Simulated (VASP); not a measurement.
Input of a VASP 6.6.1 run:

File INCAR:

```
PREC     = Accurate       # precision mode
ENCUT    = 520            # plane-wave cutoff, eV
EDIFF    = 1E-6           # SCF threshold, eV
ISMEAR   = 1              # smearing method
SIGMA    = 0.15           # smearing width, eV
LREAL    = F              # projectors in reciprocal space
LASPH    = T              # aspherical terms in the spheres
NELM     = 100            # most SCF steps
ALGO     = Normal         # electronic algorithm
ISIF     = 2              # what is computed and relaxed
LWAVE    = F              # write WAVECAR
LCHARG   = F              # write CHGCAR
GGA      = PE             # functional
NBANDS   = 44             # bands
```

The input KPOINTS:

```
regular mesh
0
Gamma
  3 3 3
```

Contents of POSCAR:

```
Ba2YReO5
1.0
    0.0000000000      4.1328480000      4.1328480000
    4.1328480000      0.0000000000      4.1328480000
    4.1328480000      4.1328480000      0.0000000000
Ba Y O Re
2 1 5 1
Direct
    0.2469921468      0.2562620256      0.2533267616
    0.7593314586      0.7442551722      0.7415795355
    0.5052448094      0.4968060766      0.5006668525
    0.7494042849      0.2445052419      0.2309296156
    0.2272730572      0.7665769465      0.7528917105
    0.7502250264      0.2244106243      0.7735733325
    0.2733030588      0.1674293369      0.8299066407
    0.7473893306      0.7711847859      0.2268478057
    0.0054150310     -0.0034681895      0.0009493453
```

Potentials or basis: VASP PAW PBE potentials, release 64 (Ba_sv, Y_sv, O, Re).

Run with:

```console
$ cat potpaw_PBE.64/Ba_sv/POTCAR potpaw_PBE.64/Y_sv/POTCAR potpaw_PBE.64/O/POTCAR potpaw_PBE.64/Re/POTCAR > POTCAR
$ mpirun -np 1 vasp_std > vasp.out
```

Q: Predict the band gap on the k mesh.

A: None (metal or under the smearing width).

Q: Estimate the pressure.

A: 8.4 GPa.

Stress tensor (GPa, compression positive):
```
11.56 -0.01  0.00
-0.01  5.54  3.38
 0.00  3.38  8.13
```

Caveat: the k mesh is coarse (spacing up to 0.44 Å⁻¹), so the values aren't converged. The run has no spin-orbit coupling, so splittings on Ba, Re are missing.

Timing: the PBE single point behind this (9 atoms in its input) took 77 s (wall time) on one MPI rank of Intel Xeon 6975P-C (Granite Rapids). The host was shared with other jobs, which can slow a run.
